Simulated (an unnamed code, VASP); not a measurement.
# MnSe in two plane-wave programs, part 2 of 2

Wanted: the spread between two codes on one cell, functional and k mesh. The two relaxations start from unlike cells of this crystal (the structure described is the unnamed code's start), so only their ends are compared.

VASP 6.6.1 and the unnamed code.

So far: Set-up; the unnamed code: relaxation of cell and atoms, PBEsol.

**3. VASP: relaxation of cell and atoms, PBEsol**

Level of this step: PBEsol, spin-polarised from an antiferromagnetic start; plane waves and PAW (Mn_pv, Se) (VASP).

Its own start cell and the same functional, mesh and smearing now go to VASP, with its own data sets.

Lines of VASP's logs that name or quote its potential files are left out.

INCAR

```
SYSTEM = MnSe
PREC = Accurate
ENCUT = 500
EDIFF = 1E-07
NELM = 200
ISMEAR = 0
SIGMA = 0.02
LREAL = .FALSE.
ALGO = Normal
GGA = PS
NBANDS = 27
ISPIN = 2
MAGMOM = -3.88 3.88 -0 0
LASPH = .TRUE.
LMAXMIX = 4
LORBIT = 11
LWAVE = .FALSE.
LCHARG = .FALSE.
ISIF = 3
IBRION = 2
NSW = 80
EDIFFG = -0.005
GGA_COMPAT = .FALSE.
NELMIN = 4
KPAR = 2
```

POSCAR

```
MnSe
1.0
    2.8791010213     -2.8791010213      0.0000000000
   -2.8791010213     -2.8791010213      0.0000000000
    0.0000000000      0.0000000000     -5.5618679479
Mn Se
2 2
Direct
    0.5000000000      0.5000000000      0.5000000000
    0.0000000000      0.0000000000      0.0000000000
    0.5000000000      0.0000000000      0.2500000000
    0.0000000000      0.5000000000      0.7500000000
```

KPOINTS

```
Automatic mesh
0
Gamma
8 8 6
0 0 0
```

The projector-augmented-wave data sets are Mn_pv and Se (PBE family, release 64).

Run with:

```
$ mpirun -np 2 vasp_std
```

Numbers of over 12 decimals in the logs are rounded to 6 here.

Output:

```text
[banner, memory and clock lines left out]
running    2 mpi-ranks, on    1 nodes
 distrk:  each k-point on    1 cores,    2 groups
 distr:  one band on    1 cores,    1 groups

 POSCAR found type information on POSCAR MnSe
 POSCAR found :  2 types and       4 ions
|                                                                             |
|               ----> ADVICE to this user running VASP <----                  |
|                                                                             |
|     You enforced a specific xc type in the INCAR file but a different       |
|     [... a line on the potential file left out ...]
|     I HOPE YOU KNOW WHAT YOU ARE DOING!                                     |
|                                                                             |

 LDA part: xc-table for (Slater+PW92), standard interpolation
 POSCAR, INCAR and KPOINTS ok, starting setup
 FFT: planning ... GRIDC
 FFT: planning ... GRID_SOFT
 FFT: planning ... GRID
 WAVECAR not read
 entering main loop
       N       E                     dE             d eps       ncg     rms          rms(c)
DAV:   1     0.344965606054E+03    0.34497E+03   -0.20493E+04  7240   0.138E+03
DAV:   2    -0.402367499097E+01   -0.34899E+03   -0.33757E+03  6591   0.382E+02
DAV:   3    -0.296813498999E+02   -0.25658E+02   -0.25242E+02  7452   0.107E+02
DAV:   4    -0.303566345755E+02   -0.67528E+00   -0.67344E+00  7435   0.169E+01
DAV:   5    -0.303650976197E+02   -0.84630E-02   -0.84613E-02  7420   0.228E+00    0.138E+01
DAV:   6    -0.287535813479E+02    0.16115E+01   -0.22525E+01  7285   0.462E+01    0.142E+01
DAV:   7    -0.283291983484E+02    0.42438E+00   -0.43868E+00  7081   0.232E+01    0.700E+00
DAV:   8    -0.283487757210E+02   -0.19577E-01   -0.30052E-01  7773   0.316E+00    0.379E+00
DAV:   9    -0.283268889804E+02    0.21887E-01   -0.63484E-02  7202   0.266E+00    0.703E-01
DAV:  10    -0.283324789809E+02   -0.55900E-02   -0.28333E-02  7379   0.141E+00    0.284E-01
DAV:  11    -0.283335392452E+02   -0.10603E-02   -0.22304E-03  7080   0.316E-01    0.111E-01
DAV:  12    -0.283335564770E+02   -0.17232E-04   -0.58975E-04  7333   0.108E-01    0.749E-02
DAV:  13    -0.283335776889E+02   -0.21212E-04   -0.68479E-05  7155   0.626E-02    0.345E-02
DAV:  14    -0.283335813530E+02   -0.36641E-05   -0.24147E-05  7135   0.592E-02    0.198E-02
DAV:  15    -0.283335855761E+02   -0.42231E-05   -0.65713E-06  6849   0.264E-02    0.435E-03
DAV:  16    -0.283335854455E+02    0.13065E-06   -0.10485E-06  7284   0.728E-03    0.199E-03
DAV:  17    -0.283335856127E+02   -0.16721E-06   -0.13336E-07  3951   0.296E-03    0.612E-04
DAV:  18    -0.283335856618E+02   -0.49146E-07   -0.36929E-08  3868   0.104E-03
   1 F= -.28333586E+02 E0= -.28333586E+02  d E =-.283336E+02  mag=     0.0000
 curvature:   0.00 expect dE= 0.000E+00 dE for cont linesearch  0.000E+00
 trial: gam= 0.00000 g(F)=  0.269E-57 g(S)=  0.212E-04 ort = 0.000E+00 (trialstep = 0.100E+01)
 search vector abs. value=  0.212E-04
 bond charge predicted
       N       E                     dE             d eps       ncg     rms          rms(c)
DAV:   1    -0.283340636888E+02   -0.47808E-03   -0.72112E-03  6929   0.101E+00    0.208E-01
DAV:   2    -0.283336602478E+02    0.40344E-03   -0.29488E-03  7017   0.683E-01    0.200E-01
DAV:   3    -0.283336111408E+02    0.49107E-04   -0.17297E-04  6847   0.171E-01    0.329E-02
DAV:   4    -0.283335982981E+02    0.12843E-04   -0.62172E-05  7685   0.594E-02    0.201E-02
DAV:   5    -0.283335956708E+02    0.26273E-05   -0.17600E-05  6957   0.339E-02    0.118E-02
DAV:   6    -0.283335953747E+02    0.29610E-06   -0.14268E-06  7181   0.776E-03    0.361E-03
DAV:   7    -0.283335954676E+02   -0.92921E-07   -0.28703E-07  5904   0.446E-03
   2 F= -.28333595E+02 E0= -.28333595E+02  d E =-.980578E-05  mag=     0.0000
 trial-energy change:   -0.000010  1 .order   -0.000011   -0.000021   -0.000000
 step:   1.0321(harm=  1.0224)  dis= 0.00000  next Energy=   -28.333595 (dE=-0.981E-05)
 reached required accuracy - stopping structural energy minimisation
```

Hardware: 2 MPI ranks of Intel Xeon Platinum 8375C at 2.90GHz (Ice Lake), shared host.

OUTCAR, selected parts (step 3):

```text
ion  position               nearest neighbor table
   1  0.500  0.500  0.500-   3 2.47   4 2.47   3 2.47   4 2.47
   2  0.000  0.000  0.000-   3 2.47   4 2.47   4 2.47   3 2.47
   3  0.500  0.000  0.250-   1 2.47   2 2.47   1 2.47   2 2.47
   4  0.000  0.500  0.750-   1 2.47   2 2.47   2 2.47   1 2.47

  LATTYP: Found a simple tetragonal cell.
 ALAT       =     4.0716637118
 C/A-ratio  =     1.3659939380

 Subroutine GETGRP returns: Found  8 space group operations
 (whereof  8 operations were pure point group operations)

The static configuration has the point symmetry D_2d.

 Found     60 irreducible k-points:

   k-points           NKPTS =     60   k-points in BZ     NKDIM =     60   number of bands    NBANDS=     27

   dimension x,y,z NGX =    30 NGY =   30 NGZ =   42
   dimension x,y,z NGXF=    60 NGYF=   60 NGZF=   84

   ENCUT  =  500.0 eV  36.75 Ry    6.06 a.u.   7.42  7.42 10.14*2*pi/ulx,y,z

   NELECT =      38.0000    total number of electrons

 k-points in reciprocal lattice and weights: Automatic mesh
   0.00000000  0.00000000  0.00000000       0.003
   0.12500000  0.00000000  0.00000000       0.010
   0.25000000  0.00000000  0.00000000       0.010
   0.37500000  0.00000000  0.00000000       0.010
   0.50000000  0.00000000  0.00000000       0.005
   0.12500000  0.12500000  0.00000000       0.010
   0.25000000  0.12500000  0.00000000       0.021
   0.37500000  0.12500000  0.00000000       0.021
   0.50000000  0.12500000  0.00000000       0.010
[...]
0.50000000  0.37500000  0.50000000       0.010
   0.50000000  0.50000000  0.50000000       0.003

 average (electrostatic) potential at core
       1 -70.7055       2 -70.7055       3 -54.2791       4 -54.2791

 E-fermi :   3.5811

 spin component 1
 k-point     1 :       0.0000    0.0000    0.0000
  band No.  band energies     occupation
    ...
     15       1.2662      1.00000
     16       1.4676      1.00000
     17       2.6400      1.00000
     18       3.2810      1.00000
     19       3.2810      1.00000
     20       4.7883      0.00000
     21       5.0062      0.00000
     22       5.5235      0.00000
     23       6.0549      0.00000
     24       6.6819      0.00000
    ...

 k-point     2 :       0.1250    0.0000    0.0000
  band No.  band energies     occupation
    ...
     15       1.3867      1.00000
     16       1.4700      1.00000
     17       2.5531      1.00000
     18       3.0364      1.00000
     19       3.2421      1.00000
     20       4.8894      0.00000
     21       5.0404      0.00000
     22       5.6318      0.00000
     23       6.0933      0.00000
     24       6.6320      0.00000
    ...

 k-point     3 :       0.2500    0.0000    0.0000
  band No.  band energies     occupation
    ...
     15       1.4170      1.00000
     16       1.6209      1.00000
     17       2.3196      1.00000
     18       2.7886      1.00000
     19       3.1365      1.00000
     20       4.9677      0.00000
     21       5.1580      0.00000
     22       5.4592      0.00000
     23       5.8740      0.00000
     24       6.4691      0.00000
    ...

 k-point     4 :       0.3750    0.0000    0.0000
  band No.  band energies     occupation
    ...
     15       1.3189      1.00000
     16       1.8396      1.00000
     17       2.1407      1.00000
     18       2.6021      1.00000
     19       3.0067      1.00000
     20       4.9738      0.00000
     21       5.2824      0.00000
     22       5.3668      0.00000
     23       5.4757      0.00000
     24       6.2042      0.00000
    ...

 k-point     5 :       0.5000    0.0000    0.0000
  band No.  band energies     occupation
    ...
     15       1.2728      1.00000
     16       1.9357      1.00000
     17       2.0453      1.00000
     18       2.5295      1.00000
     19       2.9412      1.00000
     20       4.9508      0.00000
     21       5.2481      0.00000
     22       5.3139      0.00000
     23       5.5356      0.00000
     24       6.0090      0.00000
    ...

 k-point     6 :       0.1250    0.1250    0.0000
  band No.  band energies     occupation
    ...
     15       1.3202      1.00000
     16       1.5306      1.00000
     17       2.5102      1.00000
     18       2.8691      1.00000
     19       3.1261      1.00000
     20       4.8340      0.00000
     21       5.1438      0.00000
     22       5.8479      0.00000
     23       5.9293      0.00000
     24       6.3296      0.00000
    ...

  Total        0.0022456      0.0022456     -0.0049109      0.0000000      0.0000000      0.0000000
  in kB        0.0390530      0.0390530     -0.0854058      0.0000000      0.0000000      0.0000000
  external PRESSURE =      -0.0024333 kB  Pullay stress =       0.0000000 kB

  energy-cutoff  :      500.00
  volume of cell :       92.13
      direct lattice vectors                 reciprocal lattice vectors
     2.878335146 -2.878335146  0.000000000     0.173711529 -0.173711529  0.000000000
    -2.878335146 -2.878335146  0.000000000    -0.173711529 -0.173711529 -0.000000000
     0.000000000 -0.000000000 -5.559990385     0.000000000 -0.000000000 -0.179856426

 POSITION                                       TOTAL-FORCE (eV/Angst)
 -----------------------------------------------------------------------------------
      0.00000     -2.87834     -2.78000        -0.000000      0.000000      0.000000
      0.00000     -0.00000     -5.55999        -0.000000     -0.000000      0.000000
      1.43917     -1.43917     -1.39000         0.000000     -0.000000      0.000000
      1.43917     -4.31750     -4.16999         0.000000     -0.000000      0.000000
 -----------------------------------------------------------------------------------
    total drift:                               -0.000000     -0.000000     -0.000000

  FREE ENERGIE OF THE ION-ELECTRON SYSTEM (eV)
  ---------------------------------------------------
  free  energy   TOTEN  =       -28.3335954676 eV

  energy  without entropy=      -28.3335954676  energy(sigma->0) =      -28.33359547

 reached required accuracy - stopping structural energy minimisation

 total charge
# of ion       s       p       d       tot
------------------------------------------
    1        0.277   6.219   4.976  11.473
    2        0.277   6.219   4.976  11.473
    3        1.433   2.453   0.043   3.929
    4        1.433   2.453   0.043   3.929
--------------------------------------------------
tot          3.420  17.344  10.039  30.803

 magnetization (x)
# of ion       s       p       d       tot
------------------------------------------
    1       -0.028  -0.045  -3.934  -4.007
    2        0.028   0.045   3.934   4.007
    3        0.000   0.000   0.000   0.000
    4        0.000   0.000   0.000   0.000
--------------------------------------------------
tot          0.000   0.000  -0.000  -0.000

[... 1 further part left out ...]
```

CONTCAR:

```
MnSe
   1.00000000000000
     2.8783351456397916   -2.8783351456397916    0.0000000000000000
    -2.8783351456397916   -2.8783351456397916    0.0000000000000000
     0.0000000000000000   -0.0000000000000000   -5.5599903851495291
  Mn              Se
     2     2
Direct
     0.5000000000000000    0.5000000000000000    0.5000000000000000
     0.0000000000000000    0.0000000000000000    1.0000000000000000
     0.5000000000000000    0.0000000000000000    0.2500000000000000
     1.0000000000000000    0.5000000000000000    0.7500000000000000
```

The magnetic state follows from one typed start and may not be the lowest. The run keeps the 8 symmetry operations of its start, so it cannot find a distortion of lower symmetry.

**4. Differences**

Known differences besides the potentials themselves: VASP starts from the moments at which the unnamed code ended; the data sets hold 62 valence electrons in the unnamed code (on its PAW soft_1 files) and 38 in VASP; the cutoff is 420 eV in the unnamed code and 500 eV in VASP; the unnamed code makes its cores anew for this functional, VASP keeps those of its PBE data sets; the unnamed code adds a Pulay correction to the stress that steers its cell, VASP none; site moments are counted in spheres of each program's own size. Total energies have different zeros and are not compared.

Compared:

| quantity | unnamed code | VASP | difference |
| --- | --- | --- | --- |
| volume (Å³) | 91.96 | 92.13 | -0.18 % |
| edge a after relaxation, in the typed setting (Å) | 4.066 | 4.071 | -0.10 % |
| edge c after relaxation, in the typed setting (Å) | 5.561 | 5.560 | +0.03 % |
| moment on Mn1 (μB) | -3.88 | -4.01 | +0.13 |
| moment on Mn2 (μB) | 3.88 | 4.01 | -0.13 |

**5. Outcome**

```yaml
difference_in_volume_relaxation_of_cell_and_atoms_pbesol: -0.18 %
```

The difference in volume is -0.18 % (relaxation of cell and atoms, PBEsol), within the 1.2 % picked in this series as the mark of a large difference, as far as the stopping tolerances let one tell. The data sets hold unlike numbers of valence electrons (62 in the unnamed code and 38 in VASP), so part of the differences may come from the potentials. How closely two codes agree says nothing of how well the functional describes the real material.

[Lines on the potential files, build, host, timing and source positions are cut from VASP's logs without a mark.]

[Logs are printed without paths, hosts, clocks, repeated set-up lines and the standing remarks that a program may print on its own settings, such as how far it seeks lower states.]

[Hosts, paths, dates, database ids (printed as entryN), source tags and the programs' standing remarks are cut or masked in the printed files.]

[VASP runs that did not converge can be left out without a line of their own.]
